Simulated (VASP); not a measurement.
CsMg3:

```
Cs Mg
1.0
     3.75260    0.00000    0.00000
     0.00000    4.90076    0.00000
     0.00000    0.00000    8.43452
Cs Mg
1 3
Cartesian
  1.8763 0.0000 1.1605
  1.8763 2.4504 6.3178
  0.0000 2.4504 3.7886
  0.0000 0.0000 5.6021
```

The cell comes from a database or a generator and needn't be the stable form of this composition.

| Quantity | Value |
| --- | --- |
| Program | VASP 6.6.1 |
| Task | relaxation of cell and atoms |
| Functional | LDA |
| Potentials or basis | VASP PAW LDA potentials, release 64 (Cs_sv, Mg) |
| Cutoff | 600 eV |
| k mesh | 5 × 5 × 3 |
| Occupations | fermi-dirac, width 0.05 eV |
| Spin | no spin polarisation |

At the start: pressure -1.5 GPa; volume 38.78 Å³/atom.

Q: Where does the relaxation end?

A: Over 15 steps the energy falls by 36.6 meV/atom and the volume is 33.51 Å³/atom (-13.6 %); space group Pmm2 (No. 25, to 0.05 Å).

The path:
```tsv
step	energy change (eV)	largest force (eV/Å)	pressure (GPa)	volume (Å³)
1	0.0000	0.0974	-1.46	155.12
2	-0.0729	0.0691	-0.90	147.30
3	-0.1121	0.1562	-0.04	138.77
4	-0.1133	0.1830	0.19	136.93
5	-0.1224	0.1440	0.10	136.87
6	-0.1265	0.1133	0.00	136.75
7	-0.1326	0.0727	-0.08	136.69
8	-0.1409	0.0814	-0.26	136.43
9	-0.1435	0.0697	0.08	133.58
10	-0.1436	0.0700	0.03	134.05
11	-0.1448	0.0596	0.03	133.94
12	-0.1451	0.0500	0.04	133.84
13	-0.1460	0.0253	0.00	134.18
14	-0.1462	0.0058	-0.04	134.47
15	-0.1463	0.0087	0.02	134.06
```

Final structure:
```yaml
crystal:
  lattice:
    - [3.49522, 0.00000, 0.00000]
    - [0.00000, 5.01307, 0.00000]
    - [0.00000, 0.00000, 7.65095]
  atoms:
    - { symbol: Cs, position: [0.50000, 0.00000, 0.13828] }
    - { symbol: Mg, position: [0.50000, 0.50000, 0.75996] }
    - { symbol: Mg, position: [0.00000, 0.50000, 0.44246] }
    - { symbol: Mg, position: [0.00000, 0.00000, 0.65930] }
```

The LDA cell relaxation behind this (4 atoms in its input) took 3.5 min of wall time on one MPI rank of Intel Xeon Platinum 8488C (Sapphire Rapids). Launch command: `mpirun -np 1 vasp_std > vasp.out`. The host was shared, so the time is rough.
